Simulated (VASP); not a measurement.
# ZrH2 (P1) in VASP: single point with PBEsol

Aim: the single point of ZrH2 with PBEsol.

Program: VASP 6.6.1. These are calculated values, not measurements. Logs are shortened: lines on timing, memory, paths and dates and some standing lists are left out, and cuts for length are marked.

### 1 The cell of the first run

The typed cell holds 3 atoms: a = 3.338 Å, b = 3.338 Å, c = 3.338 Å, α = 116.36°, β = 116.36°, γ = 96.42°.

### 2 Single point, PBEsol (one atom moved)

Contents of INCAR:

```
  PREC = Accurate
  ENCUT = 520
  EDIFF = 1E-7
  ISMEAR = 0
  SIGMA = 0.1
  LREAL = False
  LASPH = True
  NELM = 100
  ALGO = Normal
  ISIF = 2
  LWAVE = False
  LCHARG = False
  GGA = PS
  NBANDS = 14
```

Contents of KPOINTS:

```
Automatic mesh
0
Gamma
  14 14 14
```

Contents of POSCAR:

```
ZrH2
1.0
   -1.7600000000      1.7600000000      2.2245000000
    1.7600000000     -1.7600000000      2.2245000000
    1.7600000000      1.7600000000     -2.2245000000
Zr H
1 2
Direct
    0.0000000000      0.0000000000      0.0000000000
    0.7500000000      0.2500000000      0.5000000000
    0.3510469053      0.8481974735      0.5354232955
```

Potentials or basis: VASP PAW PBE potentials, release 64 (Zr_sv, H).

Launch:

```sh
$ cat potpaw_PBE.64/Zr_sv/POTCAR potpaw_PBE.64/H/POTCAR > POTCAR
$ mpirun -np 1 vasp_std > vasp.out
```

OUTCAR:

```text
PREC = Accurate
   ENCUT = 520
   EDIFF = 1E-7
   ISMEAR = 0
   LREAL = False
   LASPH = True
   NELM = 100
   ISIF = 2
   GGA = PS

 ion  position               nearest neighbor table
   1  0.000  0.000  0.000-   3 1.85   3 1.98   2 2.08   2 2.08   2 2.08   2 2.08   3 2.25   3 2.34

   2  0.750  0.250  0.500-   1 2.08   1 2.08   1 2.08   1 2.08
   3  0.351  0.848  0.535-   1 1.85   1 1.98   1 2.25   1 2.34

  LATTYP: Found a body centered tetragonal cell.
 ALAT       =     3.5200000000
 C/A-ratio  =     1.2639204545

  Lattice vectors:

 A1 = (  -1.7600000000,   1.7600000000,   2.2245000000)
 A2 = (   1.7600000000,  -1.7600000000,   2.2245000000)
 A3 = (   1.7600000000,   1.7600000000,  -2.2245000000)

Analysis of symmetry for initial positions (statically):
=====================================================================
 Subroutine PRICEL returns:
 Original cell was already a primitive cell.

 Routine SETGRP: Setting up the symmetry group for a
 body centered tetragonal supercell.

 Subroutine GETGRP returns: Found  1 space group operations
 (whereof  1 operations were pure point group operations)
 out of a pool of 16 trial point group operations.

The static configuration has the point symmetry C_1 .

Analysis of symmetry for dynamics (positions and initial velocities):
=====================================================================
 Subroutine PRICEL returns:
 Original cell was already a primitive cell.

 Routine SETGRP: Setting up the symmetry group for a
 body centered tetragonal supercell.

 Subroutine GETGRP returns: Found  1 space group operations
 (whereof  1 operations were pure point group operations)
 out of a pool of 16 trial point group operations.

The dynamic configuration has the point symmetry C_1 .

 Subroutine INISYM returns: Found  1 space group operations
 (whereof  1 operations are pure point group operations),
 and found     1 'primitive' translations

----------------------------------------------------------------------------------------

                                     Primitive cell

  volume of cell :      27.5624

  direct lattice vectors                    reciprocal lattice vectors
    -1.760000000  1.760000000  2.224500000     0.000000000  0.284090909  0.224769611
     1.760000000 -1.760000000  2.224500000     0.284090909  0.000000000  0.224769611
     1.760000000  1.760000000 -2.224500000     0.284090909  0.284090909  0.000000000

  length of vectors
     3.338203147  3.338203147  3.338203147     0.362255466  0.362255466  0.401765217

  position of ions in fractional coordinates (direct lattice)
     0.000000000  0.000000000  0.000000000
     0.750000000  0.250000000  0.500000000
     0.351046905  0.848197474  0.535423296

  ion indices of the primitive-cell ions
   primitive index   ion index
                 1           1
                 2           2
                 3           3

----------------------------------------------------------------------------------------

 KPOINTS: Automatic mesh

Automatic generation of k-mesh.
 Grid dimensions read from file:
 generate k-points for:   14   14   14

 Generating k-lattice:

  Cartesian coordinates                     Fractional coordinates (reciprocal lattice)
     0.000000000  0.020292208  0.016054972     0.071428571 -0.000000000  0.000000000
     0.020292208  0.000000000  0.016054972    -0.000000000  0.071428571  0.000000000
     0.020292208  0.020292208  0.000000000     0.000000000  0.000000000  0.071428571

  Length of vectors
     0.025875390  0.025875390  0.028697515

  Shift w.r.t. Gamma in fractional coordinates (k-lattice)
     0.000000000  0.000000000  0.000000000

 Subroutine IBZKPT returns following result:
 ===========================================

 Found   1376 irreducible k-points:

 Following reciprocal coordinates:
            Coordinates               Weight
  0.000000  0.000000  0.000000      1.000000
  0.071429  0.000000  0.000000      2.000000
  0.000000  0.071429  0.000000      2.000000
  0.000000  0.071429 -0.071429      2.000000
  0.071429  0.000000 -0.071429      2.000000
  0.142857  0.000000 -0.000000      2.000000
[... 16 lines left out ...]
  0.000000  0.428571 -0.000000      2.000000
  0.000000  0.428571 -0.428571      2.000000
 [... further k-points ...]
   k-points           NKPTS =   1376   k-points in BZ     NKDIM =   1376   number of bands    NBANDS=     14
   number of dos      NEDOS =    301   number of ions     NIONS =      3
   total plane-waves  NPLWV =  21952
   dimension x,y,z NGX =    28 NGY =   28 NGZ =   28
   dimension x,y,z NGXF=    56 NGYF=   56 NGZF=   56
   ions per type =               1   2
   NGX,Y,Z   is equivalent  to a cutoff of  13.94, 13.94, 13.94 a.u.
   NGXF,Y,Z  is equivalent  to a cutoff of  27.89, 27.89, 27.89 a.u.
 SYSTEM =  unknown system
   PREC   = accura    normal or accurate (medium, high low for compatibility)
   ISTART =      0    job   : 0-new  1-cont  2-samecut
   ICHARG =      2    charge: 1-file 2-atom 10-const
   ISPIN  =      1    spin polarized calculation?
   LNONCOLLINEAR =      F non collinear calculations
   LSORBIT =      F    spin-orbit coupling
   LASPH  =      T    aspherical Exc in radial PAW
   ENCUT  =  520.0 eV  38.22 Ry    6.18 a.u.   6.21  6.21  6.21*2*pi/ulx,y,z
   NELM   =    100;   NELMIN=  2; NELMDL= -5     # of ELM steps
   EDIFF  = 0.1E-06   stopping-criterion for ELM
   LREAL  =      F    real-space projection
   EDIFFG = 0.1E-05   stopping-criterion for IOM
   NSW    =      0    number of steps for IOM
   IBRION =     -1    ionic relax: 0-MD 1-quasi-New 2-CG
   NFREE  =      0    steps in history (QN), initial steepest desc. (CG)
   ISIF   =      2    stress and relaxation
   ISYM   =      2    0-nonsym 1-usesym 2-fastsym
   POTIM  = 0.5000    time-step for ionic-motion
   TEBEG  =    0.0;   TEEND  =   0.0 temperature during run
   PSTRESS=    0.0 pullay stress
   NELECT =      14.0000    total number of electrons
   NUPDOWN=      -1.0000    fix difference up-down
   EMIN   =  10.00;   EMAX   =-10.00  energy-range for DOS
   EFERMI =   0.00;   METHOD = LEGACY
   ISMEAR =     0;   SIGMA  =   0.10  broadening in eV -4-tet -1-fermi 0-gaus
   EFERMI_NEDOS =   21; number of points for ismear=-14 and -15
   IALGO  =     38    algorithm
   IMIX   =      4    mixing-type and parameters
     AMIX     =   0.40;   BMIX     =  1.00
     AMIX_MAG =   1.60;   BMIX_MAG =  1.00
  volume/ion in A,a.u.               =       9.19        62.00
  Fermi-wavevector in a.u.,A,eV,Ry     =   1.306206  2.468371 23.213900  1.706174
  Thomas-Fermi vector in A             =   2.437023
   LORBIT       =      0    0 simple, 1 ext, 2 COOP (PROOUT), +10 PAW based schemes
   GGA     = PS    functional components
   LHFCALC =     F    Hartree Fock is set to
   AEXX    =    0.0000 exact exchange contribution
   IVDW    =     0    specifies the selected vdW correction
   LEPSILON=     F    determine dielectric tensor
   LRPA    =     F    only Hartree local field effects (RPA)
 non-spin polarized calculation
 Gauss-broadening in eV      SIGMA  =   0.10
  energy-cutoff  :      520.00
  volume of cell :       27.56
 maximum number of plane-waves:       765
 NGX is ok and might be reduce to    28
   NGX = 13   NGY = 13   NGZ = 13

 number of electron      14.0000000 magnetization

 Free energy of the ion-electron system (eV)
  ---------------------------------------------------
  ext. energy  EPLUGINS =         0.00000000
  ---------------------------------------------------
  free energy    TOTEN  =       -17.26013347 eV

  energy without entropy =      -17.25623921  energy(sigma->0) =      -17.25818634

 E-fermi :   8.3441     XC(G=0): -11.3243

 val. band max:        8.3419303500   @ k =  -0.2143   0.0714   0.0000
 cond. band min:       8.3456589641   @ k =   0.3571  -0.1429  -0.3571
 fundamental gap:      0.0037286141
 Fermi energy:         8.3440628657

 k-point     1 :       0.0000    0.0000    0.0000
  band No.  band energies     occupation
      1     -40.6997      2.00000
      2     -18.5118      2.00000
      3     -18.4803      2.00000
      4     -18.4553      2.00000
      5      -1.3090      2.00000
      6       6.5999      2.00000
      7       7.9587      2.00000
      8       8.0463      1.99997
      9       9.4220      0.00000
     10      10.0041      0.00000
     11      11.0585      0.00000
     12      19.3765      0.00000
     13      20.0231      0.00000
     14      20.2003      0.00000

 k-point     2 :       0.0714    0.0000    0.0000
  band No.  band energies     occupation
      1     -40.6955      2.00000
      2     -18.5447      2.00000
      3     -18.4867      2.00000
      4     -18.4637      2.00000
      5      -1.1665      2.00000
      6       6.0489      2.00000
      7       8.0909      1.99966
      8       8.1563      1.99206
      9       9.9563      0.00000
     10      10.0481      0.00000
     11      10.9626      0.00000
     12      18.8965      0.00000
     13      19.7376      0.00000
     14      20.9067      0.00000

 k-point     3 :       0.0000    0.0714    0.0000
  band No.  band energies     occupation
      1     -40.6958      2.00000
      2     -18.5188      2.00000
      3     -18.5051      2.00000
      4     -18.4667      2.00000
      5      -1.1955      2.00000
      6       6.1635      2.00000
      7       7.9820      2.00000
      8       8.1507      1.99376
      9       9.9555      0.00000
     10       9.9766      0.00000
     11      11.0043      0.00000
     12      18.6376      0.00000
     13      20.3865      0.00000
     14      20.7080      0.00000

 k-point     4 :       0.0000    0.0714   -0.0714
  band No.  band energies     occupation
      1     -40.6956      2.00000
      2     -18.5380      2.00000
      3     -18.4870      2.00000
      4     -18.4693      2.00000
      5      -1.1720      2.00000
      6       6.1121      2.00000
      7       8.0425      1.99998
      8       8.1071      1.99919
      9       9.9647      0.00000
     10      10.0650      0.00000
     11      10.9615      0.00000
     12      18.9082      0.00000
     13      19.7369      0.00000
     14      20.9062      0.00000

 k-point     5 :       0.0714    0.0000   -0.0714
  band No.  band energies     occupation
      1     -40.6957      2.00000
      2     -18.5200      2.00000
      3     -18.5099      2.00000
      4     -18.4614      2.00000
      5      -1.1908      2.00000
      6       6.1423      2.00000
      7       7.9821      2.00000
      8       8.1313      1.99738
      9       9.9671      0.00000
     10      10.0262      0.00000
     11      10.9965      0.00000
[... 276 lines left out ...]
 k-point    22 :       0.4286    0.0000   -0.0000
  band No.  band energies     occupation
      1     -40.6190      2.00000
      2     -19.1951      2.00000
      3     -18.6031      2.00000
      4     -18.5179      2.00000
      5       1.4962      2.00000
      6       3.4155      2.00000
      7       7.7449      2.00000
      8       8.9902      0.00000
      9      11.3660      0.00000
     10      12.1452      0.00000
     11      13.6695      0.00000
     12      15.4037      0.00000
     13      17.9105      0.00000
     14      20.0163      0.00000

 k-point    23 :       0.0000    0.4286   -0.0000
  band No.  band energies     occupation
      1     -40.6233      2.00000
      2     -19.0991      2.00000
      3     -18.6348      2.00000
      4     -18.5048      2.00000
      5       0.4143      2.00000
      6       4.5192      2.00000
      7       7.7358      2.00000
      8       8.6134      0.00014
      9      11.5528      0.00000
     10      12.0888      0.00000
     11      12.6195      0.00000
     12      15.3229      0.00000
     13      20.0162      0.00000
     14      20.5385      0.00000

 k-point    24 :       0.0000    0.4286   -0.4286
  band No.  band energies     occupation
      1     -40.6200      2.00000
      2     -19.1688      2.00000
      3     -18.6020      2.00000
      4     -18.5328      2.00000
      5       1.3994      2.00000
      6       3.5152      2.00000
      7       7.6987      2.00000
      8       8.9357      0.00000
      9      11.2970      0.00000
     10      12.1626      0.00000
     11      13.5587      0.00000
     12      15.4039      0.00000
     13      18.0089      0.00000
     14      20.1295      0.00000

 [... further k-points ...]
[... 5 lines left out ...]
  --------------------------------------------------------------------------------------
  -------------------------------------------------------------------------------------
  Total       -1.2226320      1.4030164     -0.5294929     -0.0289348      0.6119556     -0.0118729
  in kB      -71.0703760     81.5559383    -30.7788932     -1.6819524     35.5723648     -0.6901598
  external PRESSURE =      -6.7644437 kB  Pullay stress =       0.0000000 kB

 VOLUME and BASIS-vectors are now :
 -----------------------------------------------------------------------------
  energy-cutoff  :      520.00
  volume of cell :       27.56
      direct lattice vectors                 reciprocal lattice vectors
    -1.760000000  1.760000000  2.224500000     0.000000000  0.284090909  0.224769611
     1.760000000 -1.760000000  2.224500000     0.284090909  0.000000000  0.224769611
     1.760000000  1.760000000 -2.224500000     0.284090909  0.284090909  0.000000000

 POSITION                                       TOTAL-FORCE (eV/Angst)
 -----------------------------------------------------------------------------------
      0.00000      0.00000      0.00000        -0.000692      0.717435      1.404092
     -0.00000      1.76000      1.11225         0.006543      0.064121      0.274737
      1.81733      0.06736      1.47667        -0.005852     -0.781556     -1.678829
 -----------------------------------------------------------------------------------
    total drift:                               -0.000001      0.000034      0.000037

  FREE ENERGIE OF THE ION-ELECTRON SYSTEM (eV)
  ---------------------------------------------------
  free  energy   TOTEN  =       -17.2601334683 eV

  energy  without entropy=      -17.2562392117  energy(sigma->0) =      -17.25818634
```

It took 4 min on 1 thread of Intel Xeon 6975P-C (Granite Rapids), shared host; peak memory 0.61 GiB.

Results:

```
Free energy            : -17.2601 eV
Pressure               : -0.7 GPa
Largest force          : 1.852 eV/Å
Band gap on the k mesh : zero (bands 7 and 8 overlap by 0.74 eV)
```

Forces in eV/Å, atoms in the order of the input:
```
Zr  -0.001  0.717  1.404
H    0.007  0.064  0.275
H   -0.006 -0.782 -1.679
```

Levels at points of the mesh, in eV from the Fermi level:
```tsv
k point	band 3	band 4	band 5	band 6	band 7	band 8	band 9	band 10	band 11	band 12
(0.00, 0.00, 0.00)	-26.82	-26.80	-9.65	-1.74	-0.39	-0.30	1.08	1.66	2.71	11.03
(0.50, 0.00, 0.00)	-26.95	-26.86	-6.78	-4.84	-0.65	0.61	3.18	4.11	5.20	6.71
(0.00, 0.50, 0.00)	-26.99	-26.85	-7.90	-3.72	-0.65	0.26	3.36	4.02	4.23	6.64
(0.00, 0.50, 0.50)	-26.95	-26.88	-6.86	-4.77	-0.70	0.56	3.13	4.12	5.12	6.75
(0.50, 0.00, 0.50)	-26.99	-26.84	-7.80	-3.93	-0.60	0.27	3.36	4.01	4.67	6.64
(0.50, 0.50, 0.00)	-27.04	-26.98	-5.85	-4.87	-3.37	3.27	3.71	4.39	5.78	7.78
(0.00, 0.00, 0.50)	-27.04	-26.98	-5.87	-4.88	-3.34	3.28	3.70	4.40	5.78	7.82
(0.50, 0.50, 0.50)	-27.16	-27.12	-7.36	-4.12	-2.39	3.88	3.93	4.10	5.94	6.21
```

Caveat: the cell differs from its parent crystal (one atom moved); the stress differs along the axes, from -7 to 8 GPa; the PAW data sets were made with another functional, which shifts forces and pressure a little.
